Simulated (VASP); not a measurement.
# SbAs (Stibarsen) (R-3m) in VASP: single point with PBEsol

Aim: the single point of SbAs (Stibarsen) with PBEsol.

All numbers are computed with VASP 6.6.1; they aren't measurements. Logs are shortened: lines on timing, memory, paths and dates and some standing lists are left out, and cuts for length are marked.

## (1) The cell of the first run

It takes space group R-3m (No. 166, trigonal). Conventional cell: a = 4.026 Å, b = 4.026 Å, c = 10.837 Å, α = 90.00°, β = 90.00°, γ = 120.00°. Sb (site symmetry -3m) has 6 As at 2.94 Å within 3.9 Å. As (site symmetry -3m) has 6 Sb at 2.94 Å within 3.9 Å.

## (2) Single point, PBEsol

File INCAR:

```
SYSTEM = SbAs
ALGO = Normal
EDIFF = 1E-6
ENCUT = 520
GGA = PS
ISIF = 2
ISMEAR = -1
LASPH = .TRUE.
LCHARG = .FALSE.
LREAL = .FALSE.
LWAVE = .FALSE.
NBANDS = 12
NELM = 60
PREC = Accurate
SIGMA = 0.1
```

File KPOINTS:

```
k-points
0
G
  6 6 6
  0 0 0
```

File POSCAR:

```
SbAs
1.0
    2.0127500000      1.1620620000      3.6123330000
   -2.0127500000      1.1620620000      3.6123330000
    0.0000000000     -2.3241240000      3.6123330000
Sb As
1 1
Direct
    0.5000000000      0.5000000000      0.5000000000
    0.0000000000      0.0000000000      0.0000000000
```

Potentials or basis: VASP PAW PBE potentials, release 64 (Sb, As).

On the command line:

```bash
$ cat potpaw_PBE.64/Sb/POTCAR potpaw_PBE.64/As/POTCAR > POTCAR
$ mpirun -np 1 vasp_std > vasp.out
```

OUTCAR:

```text
SYSTEM = SbAs
   EDIFF = 1E-6
   ENCUT = 520
   GGA = PS
   ISIF = 2
   ISMEAR = -1
   LASPH = .TRUE.
   LREAL = .FALSE.
   NELM = 60
   PREC = Accurate

 ion  position               nearest neighbor table
   1  0.500  0.500  0.500-   2 2.94   2 2.94   2 2.94   2 2.94   2 2.94   2 2.94
   2  0.000  0.000  0.000-   1 2.94   1 2.94   1 2.94   1 2.94   1 2.94   1 2.94

  LATTYP: Found a trigonal (rhomboedric) cell.
 ALAT       =     4.2954045627
 COS(alpha) =     0.5608613771

  Lattice vectors:

 A1 = (   2.0127500000,   1.1620620000,   3.6123330000)
 A2 = (  -2.0127500000,   1.1620620000,   3.6123330000)
 A3 = (   0.0000000000,  -2.3241240000,   3.6123330000)

Analysis of symmetry for initial positions (statically):
=====================================================================
 Subroutine PRICEL returns:
 Original cell was already a primitive cell.

 Routine SETGRP: Setting up the symmetry group for a
 trigonal (rhombohedral) supercell.

 Subroutine GETGRP returns: Found 12 space group operations
 (whereof 12 operations were pure point group operations)
 out of a pool of 12 trial point group operations.

The static configuration has the point symmetry D_3d.

Analysis of symmetry for dynamics (positions and initial velocities):
=====================================================================
 Subroutine PRICEL returns:
 Original cell was already a primitive cell.

 Routine SETGRP: Setting up the symmetry group for a
 trigonal (rhombohedral) supercell.

 Subroutine GETGRP returns: Found 12 space group operations
 (whereof 12 operations were pure point group operations)
 out of a pool of 12 trial point group operations.

The dynamic configuration has the point symmetry D_3d.

 Subroutine INISYM returns: Found 12 space group operations
 (whereof 12 operations are pure point group operations),
 and found     1 'primitive' translations

----------------------------------------------------------------------------------------

                                     Primitive cell

  volume of cell :      50.6942

  direct lattice vectors                    reciprocal lattice vectors
     2.012750000  1.162062000  3.612333000     0.248416346  0.143423214  0.092276469
    -2.012750000  1.162062000  3.612333000    -0.248416346  0.143423214  0.092276469
     0.000000000 -2.324124000  3.612333000     0.000000000 -0.286846428  0.092276469

  length of vectors
     4.295404563  4.295404563  4.295404762     0.301323490  0.301323490  0.301323447

  position of ions in fractional coordinates (direct lattice)
     0.500000000  0.500000000  0.500000000
     0.000000000  0.000000000  0.000000000

  ion indices of the primitive-cell ions
   primitive index   ion index
                 1           1
                 2           2

----------------------------------------------------------------------------------------

 KPOINTS: k-points

Automatic generation of k-mesh.
 Grid dimensions read from file:
 generate k-points for:    6    6    6

 Generating k-lattice:

  Cartesian coordinates                     Fractional coordinates (reciprocal lattice)
     0.041402724  0.023903869  0.015379411     0.166666667  0.000000000  0.000000000
    -0.041402724  0.023903869  0.015379411     0.000000000  0.166666667  0.000000000
     0.000000000 -0.047807738  0.015379411     0.000000000  0.000000000  0.166666667

  Length of vectors
     0.050220582  0.050220582  0.050220574

  Shift w.r.t. Gamma in fractional coordinates (k-lattice)
     0.000000000  0.000000000  0.000000000

 Subroutine IBZKPT returns following result:
 ===========================================

 Found     32 irreducible k-points:

 Following reciprocal coordinates:
            Coordinates               Weight
  0.000000  0.000000  0.000000      1.000000
  0.166667 -0.000000  0.000000      6.000000
  0.333333  0.000000  0.000000      6.000000
  0.500000 -0.000000  0.000000      3.000000
  0.166667  0.166667  0.000000      6.000000
  0.333333  0.166667  0.000000     12.000000
[... 16 lines left out ...]
  0.500000  0.500000  0.166667      6.000000
 -0.333333  0.500000  0.166667     12.000000
 [... further k-points ...]
   k-points           NKPTS =     32   k-points in BZ     NKDIM =     32   number of bands    NBANDS=     12
   number of dos      NEDOS =    301   number of ions     NIONS =      2
   total plane-waves  NPLWV =  32768
   dimension x,y,z NGX =    32 NGY =   32 NGZ =   32
   dimension x,y,z NGXF=    64 NGYF=   64 NGZF=   64
   ions per type =               1   1
   NGX,Y,Z   is equivalent  to a cutoff of  12.39, 12.39, 12.39 a.u.
   NGXF,Y,Z  is equivalent  to a cutoff of  24.77, 24.77, 24.77 a.u.
 SYSTEM =  SbAs
   PREC   = accura    normal or accurate (medium, high low for compatibility)
   ISTART =      0    job   : 0-new  1-cont  2-samecut
   ICHARG =      2    charge: 1-file 2-atom 10-const
   ISPIN  =      1    spin polarized calculation?
   LNONCOLLINEAR =      F non collinear calculations
   LSORBIT =      F    spin-orbit coupling
   LASPH  =      T    aspherical Exc in radial PAW
   ENCUT  =  520.0 eV  38.22 Ry    6.18 a.u.   7.99  7.99  7.99*2*pi/ulx,y,z
   NELM   =     60;   NELMIN=  2; NELMDL= -5     # of ELM steps
   EDIFF  = 0.1E-05   stopping-criterion for ELM
   LREAL  =      F    real-space projection
   EDIFFG = 0.1E-04   stopping-criterion for IOM
   NSW    =      0    number of steps for IOM
   IBRION =     -1    ionic relax: 0-MD 1-quasi-New 2-CG
   NFREE  =      0    steps in history (QN), initial steepest desc. (CG)
   ISIF   =      2    stress and relaxation
   ISYM   =      2    0-nonsym 1-usesym 2-fastsym
   POTIM  = 0.5000    time-step for ionic-motion
   TEBEG  =    0.0;   TEEND  =   0.0 temperature during run
   PSTRESS=    0.0 pullay stress
   NELECT =      10.0000    total number of electrons
   NUPDOWN=      -1.0000    fix difference up-down
   EMIN   =  10.00;   EMAX   =-10.00  energy-range for DOS
   EFERMI =   0.00;   METHOD = LEGACY
   ISMEAR =    -1;   SIGMA  =   0.10  broadening in eV -4-tet -1-fermi 0-gaus
   EFERMI_NEDOS =   21; number of points for ismear=-14 and -15
   IALGO  =     38    algorithm
   IMIX   =      4    mixing-type and parameters
     AMIX     =   0.40;   BMIX     =  1.00
     AMIX_MAG =   1.60;   BMIX_MAG =  1.00
  volume/ion in A,a.u.               =      25.35       171.05
  Fermi-wavevector in a.u.,A,eV,Ry     =   0.952991  1.800892 12.356699  0.908192
  Thomas-Fermi vector in A             =   2.081605
   LORBIT       =      0    0 simple, 1 ext, 2 COOP (PROOUT), +10 PAW based schemes
   GGA     = PS    functional components
   LHFCALC =     F    Hartree Fock is set to
   AEXX    =    0.0000 exact exchange contribution
   IVDW    =     0    specifies the selected vdW correction
   LEPSILON=     F    determine dielectric tensor
   LRPA    =     F    only Hartree local field effects (RPA)
 non-spin polarized calculation
  energy-cutoff  :      520.00
  volume of cell :       50.69
 maximum number of plane-waves:      1394
   NGX = 15   NGY = 15   NGZ = 15

 number of electron      10.0000000 magnetization

 Free energy of the ion-electron system (eV)
  ---------------------------------------------------
  ext. energy  EPLUGINS =         0.00000000
  ---------------------------------------------------
  free energy    TOTEN  =        -9.55809884 eV

  energy without entropy =       -9.52414537  energy(sigma->0) =       -9.54112210

 E-fermi :   6.3073     XC(G=0): -10.0066

 val. band max:        6.2586347943   @ k =   0.1667   0.1667   0.0000
 cond. band min:       6.4149208373   @ k =  -0.3333   0.1667  -0.0000
 fundamental gap:      0.1562860430
 Fermi energy:         6.3073321699

 k-point     1 :       0.0000    0.0000    0.0000
  band No.  band energies     occupation
      1      -7.1227      2.00000
      2       1.0715      2.00000
      3       3.7964      2.00000
      4       4.9825      2.00000
      5       4.9825      2.00000
      6       9.7907      0.00000
      7       9.7907      0.00000
      8      10.2218      0.00000
      9      10.9440      0.00000
     10      12.0794      0.00000
     11      12.0794      0.00000
     12      13.9774      0.00000

 k-point     2 :       0.1667   -0.0000    0.0000
  band No.  band energies     occupation
      1      -6.7904      2.00000
      2       0.0112      2.00000
      3       4.0246      2.00000
      4       4.9801      2.00000
      5       5.1781      1.99998
      6       8.5426      0.00000
      7       8.6308      0.00000
      8       9.0058      0.00000
      9      11.6043      0.00000
     10      11.8694      0.00000
     11      12.8129      0.00000
     12      15.6807      0.00000

 k-point     3 :       0.3333    0.0000    0.0000
  band No.  band energies     occupation
      1      -5.8264      2.00000
      2      -2.0115      2.00000
      3       4.3902      2.00000
      4       5.1317      1.99998
      5       5.5737      1.99870
      6       6.7381      0.02657
      7       7.0335      0.00140
      8       7.4997      0.00001
      9      12.4689      0.00000
     10      14.0281      0.00000
     11      14.7780      0.00000
     12      17.6767      0.00000

 k-point     4 :       0.5000   -0.0000    0.0000
  band No.  band energies     occupation
      1      -4.7105      2.00000
      2      -3.5614      2.00000
      3       4.9808      2.00000
      4       5.3598      1.99985
      5       5.4718      1.99953
      6       6.1429      1.67626
      7       6.1737      1.58392
      8       6.6841      0.04515
      9      14.5545      0.00000
     10      14.8851      0.00000
     11      16.9208      0.00000
     12      17.3919      0.00000

 k-point     5 :       0.1667    0.1667    0.0000
  band No.  band energies     occupation
      1      -6.6987      2.00000
      2      -0.1018      2.00000
      3       3.5364      2.00000
      4       4.3164      2.00000
      5       6.2586      1.23879
      6       6.8047      0.01374
      7      10.0890      0.00000
      8      10.2905      0.00000
      9      10.4670      0.00000
     10      12.8847      0.00000
     11      13.6710      0.00000
     12      14.3580      0.00000
[... 228 lines left out ...]
      1      -4.3359      2.00000
      2      -3.0462      2.00000
      3       1.6213      2.00000
      4       2.0096      2.00000
      5       6.1143      1.74659
      6       6.5320      0.19131
      7      10.4348      0.00000
      8      11.3190      0.00000
      9      12.2622      0.00000
     10      13.2632      0.00000
     11      17.8032      0.00000
     12      18.2135      0.00000

 k-point    22 :      -0.1667    0.3333    0.1667
  band No.  band energies     occupation
      1      -5.0964      2.00000
      2      -2.1702      2.00000
      3       2.2086      2.00000
      4       2.5407      2.00000
      5       4.7870      2.00000
      6       7.4248      0.00003
      7       9.5411      0.00000
      8      10.5616      0.00000
      9      11.6918      0.00000
     10      15.5588      0.00000
     11      16.0821      0.00000
     12      16.9031      0.00000

 k-point    23 :       0.5000    0.5000    0.1667
  band No.  band energies     occupation
      1      -4.8138      2.00000
      2      -2.3409      2.00000
      3       1.1872      2.00000
      4       3.0491      2.00000
      5       3.3119      2.00000
      6       9.5684      0.00000
      7      10.5326      0.00000
      8      11.1330      0.00000
      9      12.3686      0.00000
     10      16.3683      0.00000
     11      16.9055      0.00000
     12      17.0975      0.00000

 k-point    24 :      -0.3333    0.5000    0.1667
  band No.  band energies     occupation
      1      -4.3365      2.00000
      2      -2.5033      2.00000
      3       0.7026      2.00000
      4       1.7711      2.00000
      5       4.5768      2.00000
      6       8.5218      0.00000
      7      10.3312      0.00000
      8      12.0858      0.00000
      9      12.6971      0.00000
     10      14.4282      0.00000
     11      17.0961      0.00000
     12      18.5341      0.00000

 [... further k-points ...]
[... 5 lines left out ...]
  --------------------------------------------------------------------------------------
  -------------------------------------------------------------------------------------
  Total       -0.8599164     -0.8599168     -2.0047375      0.0000000     -0.0000000     -0.0000000
  in kB      -27.1774467    -27.1774582    -63.3592370      0.0000000     -0.0000000     -0.0000000
  external PRESSURE =     -39.2380473 kB  Pullay stress =       0.0000000 kB

 VOLUME and BASIS-vectors are now :
 -----------------------------------------------------------------------------
  energy-cutoff  :      520.00
  volume of cell :       50.69
      direct lattice vectors                 reciprocal lattice vectors
     2.012750000  1.162062000  3.612333000     0.248416346  0.143423214  0.092276469
    -2.012750000  1.162062000  3.612333000    -0.248416346  0.143423214  0.092276469
     0.000000000 -2.324124000  3.612333000     0.000000000 -0.286846428  0.092276469

 POSITION                                       TOTAL-FORCE (eV/Angst)
 -----------------------------------------------------------------------------------
      0.00000      0.00000      5.41850        -0.000000      0.000000      0.000000
      0.00000      0.00000      0.00000         0.000000     -0.000000     -0.000000
 -----------------------------------------------------------------------------------
    total drift:                               -0.000000     -0.000000     -0.000000

  FREE ENERGIE OF THE ION-ELECTRON SYSTEM (eV)
  ---------------------------------------------------
  free  energy   TOTEN  =        -9.5580988360 eV

  energy  without entropy=       -9.5241453720  energy(sigma->0) =       -9.54112210
```

Run time: 7.6 s. Hardware: 1 thread of Intel Xeon 6975P-C (Granite Rapids), shared host; peak memory 0.18 GiB.

What came out:

```yaml
Free_energy: -9.5581 eV
Pressure: -3.9 GPa
Band_gap_on_the_k_mesh: zero (band 5 reaches 6.57 eV, above the bottom of band 6 at 6.06 eV)
```

Caveat: the PAW data sets were made with another functional, which shifts forces and pressure a little; spin-orbit coupling is left out, which moves the levels of the heavy elements.
